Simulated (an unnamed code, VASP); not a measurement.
# Te4Mo3 (R-3): VASP beside the unnamed code, part 2 of 2

One calculation is typed for both programs; each brings its own data sets. How far apart do they land? The cell is taken from a series of runs on this material, whose earlier steps may have relaxed, scaled, displaced or heated it; both programs get it as it stands.

VASP 6.6.1 and the unnamed code.

So far: The structure; VASP: relaxation of cell and atoms, PBE.

### Step 3. The unnamed code: relaxation of cell and atoms, PBE

Level of this step: the unnamed code beside VASP: Kohn-Sham DFT, plane waves, PBE (unnamed code).

The unnamed code runs on its default PAW (the set named soft_2) files.

The same cell, functional, mesh and smearing now go to the unnamed code.

Contents of input.yaml:

```yaml
crystal:
  lattice:
    - [5.1791779, 2.9901998, 3.9823782]
    - [-5.1791779, 2.9901998, 3.9823782]
    - [0.0, -5.9803995, 3.9823782]
  atoms:
    - { symbol: Te, position: [0.28409267, 0.28409267, 0.28409267] }
    - { symbol: Te, position: [0.71590733, 0.71590733, 0.71590733] }
    - { symbol: Te, position: [0.88356871, 0.61772269, 0.23796302] }
    - { symbol: Te, position: [0.23796302, 0.88356871, 0.61772269] }
    - { symbol: Te, position: [0.61772269, 0.23796302, 0.88356871] }
    - { symbol: Te, position: [0.11643129, 0.38227731, 0.76203698] }
    - { symbol: Te, position: [0.76203698, 0.11643129, 0.38227731] }
    - { symbol: Te, position: [0.38227731, 0.76203698, 0.11643129] }
    - { symbol: Mo, position: [0.95299453, 0.25057638, 0.08115379] }
    - { symbol: Mo, position: [0.08115379, 0.95299453, 0.25057638] }
    - { symbol: Mo, position: [0.25057638, 0.08115379, 0.95299453] }
    - { symbol: Mo, position: [0.04700547, 0.74942362, 0.91884621] }
    - { symbol: Mo, position: [0.91884621, 0.04700547, 0.74942362] }
    - { symbol: Mo, position: [0.74942362, 0.91884621, 0.04700547] }
basis:
  ecutwfc: 420
  xc_grid: 2
hamiltonian:
  xc: pbe
kpoints:
  mp_grid: { grid: [6, 6, 6] }
scf:
  occupations: { method: fermi_dirac, width: 0.05 }
  max_iter: 150
output:
  forces: true
  stress: true
relax:
  f_tol: 0.01
  max_steps: 60
  cell: {}
checkpoint:
  write: "../pbe.run"
  compress: false
  write_wavefunctions: false
  write_every: 100000
```

Launch:

```sh
$ dft run input.yaml --threads 4 --pin off --max-ram 5652MiB --backend cpu --events-out ev --progress --plain --runs-dir out
```

Numbers of over 12 decimals in the logs are rounded to 6 here.

The program printed:

```text
Engine: dft, aarch64-unknown-linux-gnu
Pseudopotentials: kind: paw
Pseudopotential: Te, paw, valence charge 16, recommended cutoff 420 eV (normal), Te.paw
Pseudopotential: Mo, paw, valence charge 14, recommended cutoff 420 eV (normal), Mo.paw
Functional definition: PBE
  parameter kappa = 0.804
  parameter beta = 0.066725
  exchange = pbe_x(kappa = kappa, mu = beta*pi^2/3)
  correlation = pbe_c(beta = beta)
Crystal: 14 atoms, lattice volume = 370.045 Å³
Basis set: ecut = 420 eV, 7213 PW (Γ), exchange–correlation on 100×100×100 points (8 copies of the dense FFT grid, shifted against one another)
Bands: 128, of which v1, the nominal top of the filled ones, is band 106 counted from 1 (105 counted from 0)
Symmetry: 6 space group operations
Space group: R-3 (ITA 148), of the structure as read, at distance tolerance 7.2e-5 Å
k-points: 40 of 216
Non-local potential: Te, projectors of the file, l = 0: 2, l = 1: 2, l = 2: 2, l = 3: 2
Non-local potential: Mo, projectors of the file, l = 0: 3, l = 1: 2, l = 2: 2, l = 3: 1
PAW form: soft (Blöchl's): semilocal exchange-correlation on the pseudo side does not see the compensation charge
PAW one-centre angular grid: Te, 590 points (default); XC on 64 Gauss nodes
PAW one-centre angular grid: Mo, 590 points (default); XC on 64 Gauss nodes
Initial density: superposition of atomic densities (neutral atoms: chi_scale 0, normalization atom), corrected by the library's trained network
Initial wavefunctions: pseudopotential atomic-orbital guess
Functional: x = pbe(κ = 0.804, μ = 0.219515), c = pbe(β = 0.066725)
SCF iter   1: F=—  HF=-85579.265873 eV  |F-HF|=—  |Δ(HF+E_count)|=         —  Δρ=4.94e-3  dr2=9.21e-2  ethr=1.77e-3  ⟨swp⟩=6.0  Hψ=18316  notcnv=0  defer=66
preconditioner: auto → LDOS  [metal: Δε(μ)=0.045 eV  Ē_g=6.650 eV  σ=0.050 eV  W_gap=0.22  n_scr=86 (ndim 8)  ℏωp=17.7 eV  f_vac=0.075  D(μ)=5.40/eV (n_scr^D=26)  β→1.0]
SCF iter   2: F=—  HF=-85579.291526 eV  |F-HF|=—  |Δ(HF+E_count)|=   2.57e-2  Δρ=2.28e-3  dr2=8.00e-2  ethr=4.34e-5  ⟨swp⟩=2.3  Hψ=8413  notcnv=0  defer=551
SCF iter   3: F=—  HF=-85579.279516 eV  |F-HF|=—  |Δ(HF+E_count)|=   1.20e-2  Δρ=7.77e-4  dr2=7.11e-3  ethr=3.78e-5  ⟨swp⟩=2.0  Hψ=6950  notcnv=0  defer=551
SCF iter   4: F=—  HF=-85579.278560 eV  |F-HF|=—  |Δ(HF+E_count)|=   9.56e-4  Δρ=2.01e-4  dr2=1.96e-4  ethr=3.36e-6  ⟨swp⟩=2.0  Hψ=6691  notcnv=0  defer=551
SCF iter   5: F=—  HF=-85579.278575 eV  |F-HF|=—  |Δ(HF+E_count)|=   1.49e-5  Δρ=3.76e-5  dr2=3.95e-6  ethr=9.23e-8  ⟨swp⟩=2.0  Hψ=6624  notcnv=0  defer=551
SCF iter   6: F=—  HF=-85579.278815 eV  |F-HF|=—  |Δ(HF+E_count)|=   2.40e-4  Δρ=9.66e-6  dr2=2.48e-7  ethr=1.86e-9  ⟨swp⟩=2.0  Hψ=7365  notcnv=0  defer=551
SCF iter   7: F=-85579.278815 eV  HF=-85579.278815 eV  |F-HF|=5.12e-9  |Δ(HF+E_count)|=   3.05e-7  Δρ=2.77e-6  dr2=2.16e-8  ethr=4.72e-11  ⟨swp⟩=4.5  Hψ=15516  notcnv=0
SCF 1 converged in 7 iterations: F = -85579.278815 eV  dr2 = 2.16e-8
  greatest PAW one-centre occupation: 0.998 electrons in one spin orbital (limit 2), on the Mo atom at site 13 (counted from 0), in its partial waves of l = 0
relax step   1: F+E_penalty+E_count = -85579.27881496 eV  Δ(F+E_penalty+E_count) = +0.000e0 eV  max|allowed force component| = 2.014e-1 eV/Å  Δτ_max = 0.0000 Å  P = +0.889 GPa  Ω = 370.045 Å³  (7 SCF iters, dr2 threshold 1.00e-7 eV, accepted)
[...]
relax step   3: F+E_penalty+E_count = -85579.29603863 eV  Δ(F+E_penalty+E_count) = -1.722e-2 eV  max|allowed force component| = 1.909e-2 eV/Å  Δτ_max = 0.0215 Å  P = -0.048 GPa  Ω = 369.335 Å³  energy of the carried Pulay correction = +1.304e-4 eV  (9 SCF iters, accepted)
[...]
relax step   4: F+E_penalty+E_count = -85579.29615078 eV  Δ(F+E_penalty+E_count) = -1.121e-4 eV  max|allowed force component| = 6.089e-3 eV/Å  Δτ_max = 0.0016 Å  P = -0.009 GPa  Ω = 369.231 Å³  energy of the carried Pulay correction = +1.497e-4 eV  (5 SCF iters, dr2 threshold 2.28e-8 eV, accepted)
[...]
relax step   5: F+E_penalty+E_count = -85579.29600249 eV  Δ(F+E_penalty+E_count) = +1.483e-4 eV  max|allowed force component| = 6.083e-3 eV/Å  Δτ_max = 0.0000 Å  P = -0.009 GPa  Ω = 369.231 Å³  stress off target by 9.71e-3 GPa  SCF on the basis re-selected at this cell (its energy is not comparable with the rows above)  (4 SCF iters)
basis re-selected at this cell: Δ(F+E_penalty+E_count) = +1.483e-4 eV, ΔP = -0.000 GPa vs the last step (what re-selecting the basis moved, of the pressure what is left beyond the Pulay correction that the steps carried, after the strain that the cell walked since its last selection, with what the two solves' SCF thresholds leave and, on support functions, any second-order correction that the steps lacked; it is no measure of the basis error at this ecutwfc). The dense FFT grid was sized anew with the basis: this SCF ran on 48×48×48 points, the steps before it on 50×50×50, so part of this shift can come from that change (see relax.cell in the input reference). [rest of the remark cut]
SCF converged after 4 iterations
Free energy (F): -85579.296002 eV
Harris-Foulkes:  -85579.296002 eV  (|F-HF|=7.28e-11)
Internal energy: -85579.242099 eV  (E = F + TS)
E sigma→0 (E₀):  -85579.269051 eV
Entropy (-TS):   -0.053903 eV (-3.850 meV/atom)
Fermi energy:    11.228887 eV
--- Per-component energies (eV) ---
  E_band       = -2852.373682
  E_kinetic    = 4096.518520
  E_local      = -20801.167107  (includes V_loc(G=0)·N_el)
  E_nonlocal   = -1617.647757
  E_hartree    = 10794.181971
  E_xc         = -2094.969220
  E_vxc        = -2207.079008  (∫ρ·V_xc dr)
  E_paw        = -56511.897427  (= ΣΔE_a)
  E_vpaw       = -3911.362687  (= ΣTr[D̂ρ^β])
  E_aug_tail   = -0.001243  (compensation charges beyond the density's cutoff)
  E_ewald      = -19444.259837
  E_smearing   = -0.053903  (= −TS)
  E_closure    = -0.000000  (closes the sum)
  Σ components = -85579.296002   (vs F -85579.296002, Δ=0.00e0)
--- Forces (eV/Å), atoms counted from 1 ---
  atom   1  Te     0.00000000    -0.00000000    -0.00608296
  atom   2  Te    -0.00000000     0.00000000     0.00608296
  atom   3  Te     0.00180376     0.00219743     0.00066834
  atom   4  Te    -0.00280491     0.00046339     0.00066834
  atom   5  Te     0.00100115    -0.00266082     0.00066834
  atom   6  Te    -0.00180376    -0.00219743    -0.00066834
  atom   7  Te     0.00280491    -0.00046339    -0.00066834
  atom   8  Te    -0.00100115     0.00266082    -0.00066834
  atom   9  Mo    -0.00195480     0.00360229     0.00334122
  atom  10  Mo    -0.00214227    -0.00349405     0.00334122
  atom  11  Mo     0.00409707    -0.00010824     0.00334122
  atom  12  Mo     0.00195480    -0.00360229    -0.00334122
  atom  13  Mo     0.00214227     0.00349405    -0.00334122
  atom  14  Mo    -0.00409707     0.00010824    -0.00334122
  max |Σ_I F_I| component: 1.30e-18 eV/Å
--- Stress (GPa, compression-positive) ---
       -0.008095      -0.000000       0.000000
        0.000000      -0.008095      -0.000000
        0.000000      -0.000000      -0.009709
  P = ⅓ Tr σ = -0.0086 GPa (-0.086 kbar)
--- Relaxed structure (4 steps of the walk, 3 accepted, 1 SCFs on fresh bases) ---
  F+E_penalty+E_count = -85579.29600249 eV   max|allowed force component| = 6.083e-3 eV/Å   (the final SCF, on the basis selected at the relaxed cell)
  cell:  # Å, volume = 369.2308 Å³
    - [5.170237, 2.985038, 3.987369]
    - [-5.170237, 2.985038, 3.987369]
    - [-2.4078821745548154e-19, -5.970075, 3.987369]
  atoms:
    - { symbol: Te, position: [0.285278, 0.285278, 0.285278] }
    - { symbol: Te, position: [0.714722, 0.714722, 0.714722] }
    - { symbol: Te, position: [0.882383, 0.617631, 0.240675] }
    - { symbol: Te, position: [0.240675, 0.882383, 0.617631] }
    - { symbol: Te, position: [0.617631, 0.240675, 0.882383] }
    - { symbol: Te, position: [0.117617, 0.382369, 0.759325] }
    - { symbol: Te, position: [0.759325, 0.117617, 0.382369] }
    - { symbol: Te, position: [0.382369, 0.759325, 0.117617] }
    - { symbol: Mo, position: [0.953261, 0.252727, 0.080917] }
    - { symbol: Mo, position: [0.080917, 0.953261, 0.252727] }
    - { symbol: Mo, position: [0.252727, 0.080917, 0.953261] }
    - { symbol: Mo, position: [0.046739, 0.747273, 0.919083] }
    - { symbol: Mo, position: [0.919083, 0.046739, 0.747273] }
    - { symbol: Mo, position: [0.747273, 0.919083, 0.046739] }
```

Elapsed: 1.8 min, on 4 threads of Arm Neoverse V2, shared host; peak memory 2 GiB.

The column dr2 measures how far the density is from self-consistency, as an energy; F and HF (Harris–Foulkes) agree once it is small.

### Step 4. Comparison

Known differences besides the potentials themselves: the data sets hold 212 valence electrons in the unnamed code (on its default PAW (the set named soft_2) files) and 132 in VASP; the cutoff is 420 eV in the unnamed code and 500 eV in VASP; the unnamed code adds a Pulay correction to the stress that steers its cell, VASP none. Total energies have different zeros and are not compared.

Compared:

```tsv
quantity	unnamed code	VASP	difference
volume (Å³)	369.23	369.16	+0.02 %
edge a after relaxation, in the typed setting (Å)	7.179	7.179	+0.01 %
```

### Step 5. What came out

```json
{
  "difference in volume (relaxation of cell and atoms, PBE)": "0.018 %"
}
```

**Reading.** The difference in volume is 0.018 % (relaxation of cell and atoms, PBE), within the 1.2 % picked in this series as the mark of a large difference, as far as the stopping tolerances let one tell. The data sets hold unlike numbers of valence electrons (212 in the unnamed code and 132 in VASP), so part of the differences may come from the potentials. How closely two codes agree says nothing of how well the functional describes the real material.

[Lines on the potential files, build, host, timing and source positions are cut from VASP's logs without a mark.]

[Logs are printed without paths, hosts, clocks, repeated set-up lines and the standing remarks that a program may print on its own settings, such as how far it seeks lower states.]

[Hosts, paths, dates, database ids (printed as entryN), source tags and the programs' standing remarks are cut or masked in the printed files.]

[VASP runs that did not converge can be left out without a line of their own.]
